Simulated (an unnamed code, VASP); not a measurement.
# Cross-check of FeBiO3 between VASP and the unnamed code

Aim: how closely do two programs agree when they are given the same cell, functional and k mesh? The cell comes out of the VASP series on this material, whose earlier steps may have relaxed, scaled or displaced it; both programs get it as it stands.

Program: the unnamed code. Level of theory: plane waves, with VASP 6.6.1 beside it; relaxation of cell and atoms at LDA, DFT+U, band structure at LDA, DFT+U and single point at LDA, DFT+U. Results are calculated unless marked as measured.

In doubt: warnings of the run leave room for a lower electronic state, so energies may not be the lowest and differences between runs may mislead.

## (1) Starting point

Symmetry: R3c, No. 161, trigonal system. Conventional cell: a = 5.501 Å, b = 5.501 Å, c = 13.543 Å, α = 90.00°, β = 90.00°, γ = 120.00°. Nearest to Fe lie 6 O at 1.94 to 2.06 Å. Nearest to Bi lie 6 O at 2.32 to 2.41 Å. Nearest to O lie 2 Fe at 1.94 to 2.06 Å and 2 Bi at 2.32 to 2.41 Å. Farther neighbours and most contacts between anions are not listed.

## (2) the unnamed code: relaxation of cell and atoms, LDA, DFT+U

The unnamed code runs on its default PAW (the set named soft_2) files.

The relaxed volume is the usual yardstick between codes: its relative difference is about their pressure difference at one cell divided by the bulk modulus.

File input.yaml:

```yaml
crystal:
  lattice:
    - [2.7504224787, 1.5879571585, 4.5143035215]
    - [-2.7504224787, 1.5879571585, 4.5143035215]
    - [0.0, -3.1759143169, 4.5143035215]
  atoms:
    - { symbol: Fe, position: [0.2217903325, 0.2217903325, 0.2217903325], spin: 3.0 }
    - { symbol: Fe, position: [0.7217903325, 0.7217903325, 0.7217903325], spin: 3.0 }
    - { symbol: Bi, position: [0.9953359367, 0.9953359367, 0.9953359367] }
    - { symbol: Bi, position: [0.4953359367, 0.4953359367, 0.4953359367] }
    - { symbol: O, position: [0.3919363528, 0.5364934823, 0.9385438958] }
    - { symbol: O, position: [0.9385438958, 0.3919363528, 0.5364934823] }
    - { symbol: O, position: [0.5364934823, 0.9385438958, 0.3919363528] }
    - { symbol: O, position: [0.4385438958, 0.0364934823, 0.8919363528] }
    - { symbol: O, position: [0.0364934823, 0.8919363528, 0.4385438958] }
    - { symbol: O, position: [0.8919363528, 0.4385438958, 0.0364934823] }
hamiltonian:
  xc: lda
  pseudopotentials: { kind: paw }
  hubbard: { sites: [{ species: Fe, l: d, u_eff: 5.0 }] }
magnetization:
  spin_polarized: true
kpoints:
  mp_grid: { grid: [6, 6, 6] }
scf:
  occupations: { method: gaussian, width: 0.05 }
relax:
  f_tol: 0.01
  max_steps: 60
  cell: { stress_tol: 0.05 }
output:
  forces: true
  stress: true
```

Started as:

```console
$ dft run input.yaml --threads 4 --pin off --max-ram 9216MiB --backend cpu --events-out ev --progress --plain --runs-dir out
```

Numbers of over 12 decimals in the logs are rounded to 6 here.

Log:

```text
Fe: projections on atomic orbitals take those of the free atom [Ne] 3s2 3p6 3d6 4s2, of charge +0.00 (hamiltonian.pseudopotentials.projection_atoms); the dataset's partial waves leave at most 1.1e-6 of an orbital's norm unspanned inside its sphere
Bi: projections on atomic orbitals take those of the free atom [Xe 4f14] 5d10 6s2 6p3, of charge +0.00 (hamiltonian.pseudopotentials.projection_atoms); the dataset's partial waves leave at most 4.7e-5 of an orbital's norm unspanned inside its sphere
O: projections on atomic orbitals take those of the free atom [He] 2s2 2p4, of charge +0.00 (hamiltonian.pseudopotentials.projection_atoms); the dataset's partial waves leave at most 1.9e-8 of an orbital's norm unspanned inside its sphere
Engine: dft, x86_64-unknown-linux-gnu
Pseudopotentials: kind: paw
Pseudopotential: Fe, paw, valence charge 16, recommended cutoff 420 eV (normal), Fe.paw
Pseudopotential: Bi, paw, valence charge 15, recommended cutoff 420 eV (normal), Bi.paw
Pseudopotential: O, paw, valence charge 6, recommended cutoff 420 eV (normal), O.paw
Functional definition: SPW92
  exchange = slater_x
  correlation = pw_c
Crystal: 10 atoms, lattice volume = 118.299 Å³
Basis set: ecut = 420 eV, 2277 PW (Γ)
Bands: 63, of which v1, the nominal top of the filled ones, is band 49 counted from 1 (48 counted from 0)
Symmetry: 6 space group operations
Space group: R3c (ITA 161), of the structure as read, at distance tolerance 4.9e-5 Å
Magnetic group: BNS 161.69 (UNI 1299), of the structure as read, at distance tolerance 4.9e-5 Å
k-points: 32 of 216 (time reversal used)
Non-local potential: Fe, projectors of the file, l = 0: 3, l = 1: 2, l = 2: 3, l = 3: 1
Non-local potential: Bi, projectors of the file, l = 0: 2, l = 1: 2, l = 2: 2, l = 3: 2
Non-local potential: O, projectors of the file, l = 0: 2, l = 1: 2, l = 2: 1
PAW form: soft (Blöchl's): semilocal exchange-correlation on the pseudo side does not see the compensation charge
PAW frozen core: Fe, regenerated for the run's functional, and the local potential with it (the file was generated under x = pbe(κ = 0.804, μ = 0.219515), c = pbe(β = 0.066725))
PAW frozen core: Bi, regenerated for the run's functional, and the local potential with it (the file was generated under x = pbe(κ = 0.804, μ = 0.219515), c = pbe(β = 0.066725))
PAW frozen core: O, regenerated for the run's functional, and the local potential with it (the file was generated under x = pbe(κ = 0.804, μ = 0.219515), c = pbe(β = 0.066725))
PAW one-centre angular grid: Fe, 590 points (default); XC on 64 Gauss nodes
PAW one-centre angular grid: Bi, 590 points (default); XC on 64 Gauss nodes
PAW one-centre angular grid: O, 110 points (default); XC on 64 Gauss nodes
Initial density: superposition of atomic densities (chi_scale 0.1, normalization cell, long waves kept (reshape's long-wave potential 0.00 eV rms))
Starting moments: Σ|m| = 6 μB on 2 of 10 sites
Initial wavefunctions: pseudopotential atomic-orbital guess
Functional: x = slater, c = lda
SCF iter   1: F=—  HF=-36338.512161 eV  |F-HF|=—  |Δ(HF+E_count)|=         —  Δρ=1.72e-1 (↑9.02e-2 ↓1.72e-1)  dr2=8.61e1  dr2_m=2.12e0  M=3.810 μB ∫|m|=3.943 μB  β_m=0.30  ethr=3.10e-3  ⟨swp⟩=6.0  Hψ=14303  notcnv=0  defer=15
preconditioner: auto → Kerker (q_TF=auto, 2.644 Å⁻¹)  [metal: Δε(μ)=0.005 eV  Ē_g=15.299 eV  σ=0.050 eV  W_gap=0.06  n_scr=26 (ndim 8)  ℏωp=30.9 eV  f_vac=0.000  D(μ)=10.41/eV (n_scr^D=136)]
spin=Collinear: Kerker preconditioning applied to the charge; magnetization (m = ρ↑ − ρ↓) channel mixes plain (no charge-response kernel on spin).
SCF iter   2: F=—  HF=-36335.407251 eV  |F-HF|=—  |Δ(HF+E_count)|=    3.10e0  Δρ=1.50e-1 (↑6.79e-2 ↓1.50e-1)  dr2=1.55e1  dr2_m=9.86e0  M=9.668 μB ∫|m|=9.668 μB  β_m=1.00  ethr=3.10e-3  ⟨swp⟩=4.0  Hψ=9424  notcnv=0  defer=356
SCF iter   3: F=—  HF=-36333.471549 eV  |F-HF|=—  |Δ(HF+E_count)|=    1.94e0  Δρ=4.91e-2 (↑3.55e-2 ↓4.91e-2)  dr2=6.22e0  dr2_m=1.47e-1  M=10.000 μB ∫|m|=10.000 μB  β_m=1.00  ethr=3.10e-3  ⟨swp⟩=2.6  Hψ=8493  notcnv=0  defer=370
SCF iter   4: F=—  HF=-36334.160113 eV  |F-HF|=—  |Δ(HF+E_count)|=   6.89e-1  Δρ=4.67e-2 (↑1.53e-2 ↓4.67e-2)  dr2=2.73e0  dr2_m=5.41e-1  M=9.334 μB ∫|m|=9.335 μB  β_m=0.30  ethr=3.10e-3  ⟨swp⟩=2.5  Hψ=8194  notcnv=0  defer=373
SCF iter   5: F=—  HF=-36334.482660 eV  |F-HF|=—  |Δ(HF+E_count)|=   3.23e-1  Δρ=1.67e-2 (↑7.46e-3 ↓1.67e-2)  dr2=4.69e-1  dr2_m=6.46e-2  M=10.000 μB ∫|m|=10.001 μB  β_m=1.00  ethr=2.79e-3  ⟨swp⟩=2.5  Hψ=7421  notcnv=0  defer=369
SCF iter   6: F=—  HF=-36334.855370 eV  |F-HF|=—  |Δ(HF+E_count)|=   3.73e-1  Δρ=9.44e-3 (↑6.26e-3 ↓9.44e-3)  dr2=3.07e-1  dr2_m=4.19e-3  M=10.000 μB ∫|m|=10.002 μB  β_m=1.00  ethr=4.78e-4  ⟨swp⟩=1.9  Hψ=4673  notcnv=0  defer=367
SCF iter   7: F=—  HF=-36335.087410 eV  |F-HF|=—  |Δ(HF+E_count)|=   2.32e-1  Δρ=4.13e-3 (↑4.13e-3 ↓3.84e-3)  dr2=8.78e-2  dr2_m=8.04e-4  M=10.000 μB ∫|m|=10.002 μB  β_m=0.30  ethr=3.13e-4  ⟨swp⟩=2.2  Hψ=5188  notcnv=0  defer=367
Mixer restart at iter 7: flushing history
spin-set hold released at iteration 7 (site moments contracting): the magnetisation degrees of freedom join the quasi-Newton model from the next iteration; the mixer history was flushed
[...]
SCF iter  12: F=—  HF=-36335.434378 eV  |F-HF|=—  |Δ(HF+E_count)|=   1.17e-2  Δρ=1.17e-3 (↑6.89e-4 ↓1.17e-3)  dr2=5.37e-3  dr2_m=7.91e-5  M=10.000 μB ∫|m|=10.004 μB  β_m=0.30  ethr=1.99e-6  ⟨swp⟩=2.0  Hψ=4037  notcnv=0  defer=366
Mixer restart at iter 12: flushing history
spin-set hold released at iteration 12 (site moments contracting): the magnetisation degrees of freedom join the quasi-Newton model from the next iteration; the mixer history was flushed
SCF iter  13: F=—  HF=-36335.440277 eV  |F-HF|=—  |Δ(HF+E_count)|=   5.90e-3  Δρ=4.41e-4 (↑3.51e-4 ↓4.41e-4)  dr2=1.01e-3  dr2_m=3.86e-5  M=10.000 μB ∫|m|=10.004 μB  β_m=0.57  ethr=1.99e-6  ⟨swp⟩=2.1  Hψ=6660  notcnv=0  defer=366
SCF iter  14: F=—  HF=-36335.447146 eV  |F-HF|=—  |Δ(HF+E_count)|=   6.87e-3  Δρ=1.15e-3 (↑4.12e-4 ↓1.15e-3)  dr2=2.92e-3  dr2_m=1.80e-4  M=10.000 μB ∫|m|=10.005 μB  β_m=0.51  ethr=1.03e-6  ⟨swp⟩=2.0  Hψ=7158  notcnv=0  defer=366
SCF iter  15: F=—  HF=-36335.446881 eV  |F-HF|=—  |Δ(HF+E_count)|=   2.65e-4  Δρ=1.51e-4 (↑1.41e-4 ↓1.51e-4)  dr2=3.49e-5  dr2_m=1.03e-5  M=10.000 μB ∫|m|=10.004 μB  β_m=0.76  ethr=1.03e-6  ⟨swp⟩=2.1  Hψ=6907  notcnv=0  defer=366
SCF iter  16: F=—  HF=-36335.446911 eV  |F-HF|=—  |Δ(HF+E_count)|=   2.94e-5  Δρ=1.03e-4 (↑1.88e-5 ↓1.03e-4)  dr2=1.15e-5  dr2_m=2.46e-6  M=10.000 μB ∫|m|=10.004 μB  β_m=0.88  ethr=3.56e-8  ⟨swp⟩=2.0  Hψ=6687  notcnv=0  defer=366
SCF iter  17: F=—  HF=-36335.446911 eV  |F-HF|=—  |Δ(HF+E_count)|=   4.28e-7  Δρ=2.48e-5 (↑1.11e-5 ↓2.48e-5)  dr2=9.82e-7  dr2_m=1.16e-7  M=10.000 μB ∫|m|=10.004 μB  β_m=0.89  ethr=1.18e-8  ⟨swp⟩=1.9  Hψ=4809  notcnv=0  defer=366
SCF iter  18: F=—  HF=-36335.446911 eV  |F-HF|=—  |Δ(HF+E_count)|=   8.43e-8  Δρ=8.66e-6 (↑8.66e-6 ↓7.86e-6)  dr2=1.95e-7  dr2_m=1.73e-9  M=10.000 μB ∫|m|=10.004 μB  β_m=0.75  ethr=1.00e-9  ⟨swp⟩=2.0  Hψ=6800  notcnv=0  defer=366
SCF iter  19: F=-36335.446911 eV  HF=-36335.446911 eV  |F-HF|=9.50e-9  |Δ(HF+E_count)|=   5.20e-8  Δρ=3.01e-6 (↑1.72e-6 ↓3.01e-6)  dr2=1.75e-8  dr2_m=8.72e-10  M=10.000 μB ∫|m|=10.004 μB  ethr=1.02e-10  ⟨swp⟩=2.2  Hψ=7564  notcnv=0
SCF 1 converged in 19 iterations: F = -36335.446911 eV  dr2 = 1.75e-8
a single-point calculation of the run's input, under the relaxation's own `scf.mixing.negative_modes` where the relaxation goes by `scf.lower_state_search: light` itself or types `scf.max_iter`, was made at the relaxed geometry, from the atoms, in 19 SCF iterations in all. It converged +0.0 meV from the relaxation's final energy, with moments (3.88, 3.88, 0.01, 0.01, 0.21, 0.21, 0.21, 0.21, 0.21, 0.21 Bohr magnetons, atom by atom), which does not count as lower, and the relaxation's result stands. No further magnetic order was relaxed to its end, and one can end lower (see `relax.adjacent_minimum`). Of at least 1 other set(s) of starting moments it isn't known whether they lead lower.
SCF converged after 6 iterations
Magnetization: 10.0000 μB (54.0000 up, 44.0000 down)
Absolute magnetization: 10.0041 μB (∫|ρ↑−ρ↓|, with the PAW one-centre terms)
Spin contamination: 0.0093 ħ² per cell (⟨S²⟩ above its minimum at these occupations)
Per-site moments (μB) at R_I (Å): [(3.875936, 0.804675), (3.875936, 0.804675), (0.010328, 0.948199), (0.010328, 0.948199), (0.205019, 0.804675), (0.205019, 0.804675), (0.205019, 0.804675), (0.205019, 0.804675), (0.205019, 0.804675), (0.205019, 0.804675)]
Free energy (F): -36335.446911 eV
Harris-Foulkes:  -36335.446911 eV  (|F-HF|=0.00e0)
Internal energy: -36335.446911 eV  (E = F + TS)
E sigma→0 (E₀):  -36335.446911 eV
Fermi energy:    12.268852 eV
--- Per-component energies (eV) ---
  E_band       = -754.266339
  E_kinetic    = 2320.162495
  E_local      = -9773.516473  (includes V_loc(G=0)·N_el)
  E_nonlocal   = 1894.398975
  E_hartree    = 3681.363688
  E_xc         = -966.910045
  E_vxc        = -1147.133529  (∫ρ·V_xc dr)
  E_hubbard    = 3.425259  (on-site DFT+U / exact-exchange correction)
  E_vhub       = -22.214790  (the Hubbard potential's part of the band-sum identity)
  E_paw        = -24196.958296  (= ΣΔE_a)
  E_vpaw       = -1388.706276  (= ΣTr[D̂ρ^β])
  E_aug_tail   = 0.015608  (compensation charges beyond the density's cutoff)
  E_ewald      = -9298.802953
  E_core_change = 1.374831  (= ΣΔE_core)
  E_smearing   = -0.000000  (= −TS)
  E_closure    = 0.000000  (closes the sum)
  Σ components = -36335.446911   (vs F -36335.446911, Δ=0.00e0)
--- Forces (eV/Å), atoms counted from 1 ---
  atom   1  Fe    -0.00000000    -0.00000000    -0.00097427
  atom   2  Fe    -0.00000000    -0.00000000    -0.00097427
  atom   3  Bi    -0.00000000     0.00000000     0.00077227
  atom   4  Bi     0.00000000     0.00000000     0.00077227
  atom   5  O      0.00032612     0.00020960     0.00006742
  atom   6  O     -0.00034458     0.00017762     0.00006742
  atom   7  O      0.00001846    -0.00038723     0.00006742
  atom   8  O     -0.00001846    -0.00038723     0.00006742
  atom   9  O     -0.00032612     0.00020960     0.00006742
  atom  10  O      0.00034458     0.00017762     0.00006742
  max |Σ_I F_I| component: 5.02e-7 eV/Å
--- Stress (GPa, compression-positive) ---
       -0.008616       0.000000       0.000000
        0.000000      -0.008616       0.000000
        0.000000       0.000000       0.005834
  P = ⅓ Tr σ = -0.0038 GPa (-0.038 kbar)
--- Relaxed structure (8 steps of the walk, 8 accepted, 2 SCFs on fresh bases) ---
  F+E_penalty+E_count = -36335.44691112 eV   max|allowed force component| = 9.743e-4 eV/Å   (the final SCF, on the basis selected at the relaxed cell)
  cell:  # Å, volume = 121.1152 Å³
    - [2.768609, 1.598457, 4.561260]
    - [-2.768609, 1.598457, 4.561260]
    - [0, -3.196914, 4.561260]
  atoms:
    - { symbol: Fe, position: [0.223719, 0.223719, 0.223719] }
    - { symbol: Fe, position: [0.723719, 0.723719, 0.723719] }
    - { symbol: Bi, position: [0.997756, 0.997756, 0.997756] }
    - { symbol: Bi, position: [0.497756, 0.497756, 0.497756] }
    - { symbol: O, position: [0.387262, 0.540629, 0.934734] }
    - { symbol: O, position: [0.934734, 0.387262, 0.540629] }
    - { symbol: O, position: [0.540629, 0.934734, 0.387262] }
    - { symbol: O, position: [0.434734, 0.040629, 0.887262] }
    - { symbol: O, position: [0.040629, 0.887262, 0.434734] }
    - { symbol: O, position: [0.887262, 0.434734, 0.040629] }
```

Wall time 98 s (4 threads of Intel Xeon Platinum 8375C at 2.90GHz (Ice Lake), shared host); peak memory 1 GiB.

[end of part 1 of 3]

[Lines on the potential files, build, host, timing and source positions are cut from VASP's logs without a mark.]

[Logs are printed without paths, hosts, clocks, repeated set-up lines and the standing remarks that a program may print on its own settings, such as how far it seeks lower states.]

[Hosts, paths, dates, database ids (printed as entryN), source tags and the programs' standing remarks are cut or masked in the printed files.]
